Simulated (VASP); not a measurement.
# BIr (P-6m2) in VASP: notebook, part 2 of 2

VASP 6.6.1. Earlier steps stand in the parts before.

## (4) Single point, r2SCAN

Input file POSCAR:

```
BIr
1.0
    3.2114536936      0.0000000000      0.0000000000
   -1.6057268468      2.7812004818      0.0000000000
    0.0000000000      0.0000000000      2.4254233102
B Ir
1 1
Direct
    0.3333333333      0.6666666667      0.5000000000
    0.0000000000      0.0000000000      0.0000000000
```

Input file INCAR.step1:

```
SYSTEM = BIr
PREC = Accurate ; ENCUT = 550
ISMEAR = 0 ; SIGMA = 0.15
LREAL = .FALSE. ; LASPH = .TRUE.
NELM = 120 ; NBANDS = 17
GGA = PE ; ALGO = Normal
EDIFF = 1E-5 ; LWAVE = .TRUE.
LCHARG = .FALSE. ; GGA_COMPAT = .FALSE.
```

Input file INCAR.step2:

```
SYSTEM = BIr
PREC = Accurate ; ENCUT = 550
EDIFF = 1E-6 ; ISMEAR = 0
SIGMA = 0.15 ; LREAL = .FALSE.
LASPH = .TRUE. ; NELM = 120
ALGO = Normal ; ISIF = 2
LWAVE = .FALSE. ; LCHARG = .FALSE.
METAGGA = R2SCAN ; LMIXTAU = .TRUE.
NBANDS = 17 ; ISTART = 1
GGA_COMPAT = .FALSE.
```

Input file KPOINTS:

```
Automatic mesh
0
G
  21 21 20
  0 0 0
```

Potentials or basis: VASP PAW PBE potentials, release 64 (B, Ir_sv_GW).

Launch:

```sh
$ cat potpaw_PBE.64/B/POTCAR potpaw_PBE.64/Ir_sv_GW/POTCAR > POTCAR
$ cp INCAR.step1 INCAR
$ mpirun -np 1 vasp_std > vasp.out
$ cp INCAR.step2 INCAR
$ mpirun -np 1 vasp_std > vasp.out
```

OUTCAR:

```text
SYSTEM = BIr
   PREC = Accurate
   ENCUT = 550
   EDIFF = 1E-6
   ISMEAR = 0
   LREAL = .FALSE.
   LASPH = .TRUE.
   NELM = 120
   ISIF = 2
   METAGGA = R2SCAN
   ISTART = 1

 ion  position               nearest neighbor table
   1  0.333  0.667  0.500-   2 2.22   2 2.22   2 2.22   2 2.22   2 2.22   2 2.22
   2  0.000  0.000  0.000-   1 2.22   1 2.22   1 2.22   1 2.22   1 2.22   1 2.22

  LATTYP: Found a hexagonal cell.
 ALAT       =     3.2114536936
 C/A-ratio  =     0.7552415640

  Lattice vectors:

 A1 = (   3.2114536936,   0.0000000000,   0.0000000000)
[... 651 lines left out ...]
      5      -1.9815      2.00000
      6       2.8519      2.00000
[... 9 lines left out ...]
     16      27.1652      0.00000
     17      28.4750      0.00000

 [... further k-points ...]
[... 5 lines left out ...]
  --------------------------------------------------------------------------------------
  -------------------------------------------------------------------------------------
  Total       -1.5416709     -1.5416709     10.4701889      0.0000000     -0.0000000      0.0000000
  in kB     -114.0199226   -114.0199226    774.3612176      0.0000000     -0.0000000      0.0000000
  external PRESSURE =     182.1071241 kB  Pullay stress =       0.0000000 kB

 VOLUME and BASIS-vectors are now :
 -----------------------------------------------------------------------------
  energy-cutoff  :      550.00
  volume of cell :       21.66
      direct lattice vectors                 reciprocal lattice vectors
     3.211453694  0.000000000  0.000000000     0.311385464  0.179778482  0.000000000
    -1.605726847  2.781200482  0.000000000     0.000000000  0.359556963  0.000000000
     0.000000000  0.000000000  2.425423310     0.000000000  0.000000000  0.412299163

 POSITION                                       TOTAL-FORCE (eV/Angst)
 -----------------------------------------------------------------------------------
     -0.00000      1.85413      1.21271         0.000000     -0.000000      0.000000
      0.00000      0.00000      0.00000        -0.000000      0.000000      0.000000
 -----------------------------------------------------------------------------------
    total drift:                               -0.000000      0.000000      0.000000

  FREE ENERGIE OF THE ION-ELECTRON SYSTEM (eV)
  ---------------------------------------------------
  free  energy   TOTEN  =       -60.0088046371 eV

  energy  without entropy=      -59.9984244451  energy(sigma->0) =      -60.00361454
```

OUTCAR.step1:

```text
SYSTEM = BIr
   PREC = Accurate
   ENCUT = 550
   ISMEAR = 0
   LREAL = .FALSE.
   LASPH = .TRUE.
[... 703 lines left out ...]
     -0.00000      1.85413      1.21271         0.000000     -0.000000      0.000000
      0.00000      0.00000      0.00000        -0.000000      0.000000      0.000000
 -----------------------------------------------------------------------------------
    total drift:                               -0.000000      0.000000      0.000000

  FREE ENERGIE OF THE ION-ELECTRON SYSTEM (eV)
  ---------------------------------------------------
  free  energy   TOTEN  =       -15.8232943774 eV

  energy  without entropy=      -15.8121893890  energy(sigma->0) =      -15.81774188
```

OSZICAR.step1:

```text
N       E                     dE             d eps       ncg     rms          rms(c)
DAV:   1     0.130023617680E+03    0.13002E+03   -0.13591E+04 18304   0.127E+03
DAV:   2    -0.165425789242E+02   -0.14657E+03   -0.14320E+03 23248   0.370E+02
DAV:   3    -0.191309652274E+02   -0.25884E+01   -0.25720E+01 19752   0.464E+01
DAV:   4    -0.191374823746E+02   -0.65171E-02   -0.65156E-02 22215   0.261E+00
DAV:   5    -0.191374958654E+02   -0.13491E-04   -0.13490E-04 19589   0.120E-01    0.716E+01
DAV:   6    -0.160215483105E+02    0.31159E+01   -0.13525E+01 18749   0.273E+01    0.432E+01
DAV:   7    -0.158638566442E+02    0.15769E+00   -0.15144E+00 18685   0.108E+01    0.269E+01
DAV:   8    -0.158248990273E+02    0.38958E-01   -0.86078E-02 19213   0.276E+00    0.326E+00
DAV:   9    -0.158233856795E+02    0.15133E-02   -0.92355E-03 19858   0.816E-01    0.393E-01
DAV:  10    -0.158232941893E+02    0.91490E-04   -0.26759E-04 20100   0.152E-01    0.159E-01
DAV:  11    -0.158232943774E+02   -0.18806E-06   -0.12835E-05 14480   0.321E-02
   1 F= -.15823294E+02 E0= -.15817742E+02  d E =-.111050E-01
```

Run time: 7.3 min. Hardware: 1 thread of Intel Xeon 6975P-C (Granite Rapids), shared host; peak memory 0.35 GiB.

Results:

```yaml
Free_energy: -60.0088 eV
Pressure: 18.2 GPa
Band_gap_on_the_k_mesh: zero (bands 10 and 11 overlap by 1.31 eV)
```

Caveat: the cell stands under pressure; the PAW data sets were made with another functional, which shifts forces and pressure a little; spin-orbit coupling is left out, which moves the levels of the heavy elements.

## (5) Summary

```tsv
cell	gap on the mesh (eV)	pressure (GPa)
a = 2.947, b = 2.947, c = 2.880 Å, angles 90.0, 90.0, 120.0°, 2 atoms	none	-7.3
a = 2.863, b = 2.863, c = 3.052 Å, angles 90.0, 90.0, 120.0°, 2 atoms	none	-8.8
a = 3.211, b = 3.211, c = 2.425 Å, angles 90.0, 90.0, 120.0°, 2 atoms	none	18.2
```

Alike in all rows: task single point; level r2SCAN; potentials or basis VASP PAW PBE potentials, release 64 (B, Ir_sv_GW); no spin polarisation; k mesh 21 × 21 × 20; cutoff (eV) 550; smearing gaussian 0.15 eV.

Caveats: the PAW data sets were made with another functional, which shifts forces and pressure a little; spin-orbit coupling is left out, which moves the levels of the heavy elements; the cell stands under tension (at least some runs); the cell stands under pressure (at least some runs).

Absolute energies hang on the potentials; compare differences alone.
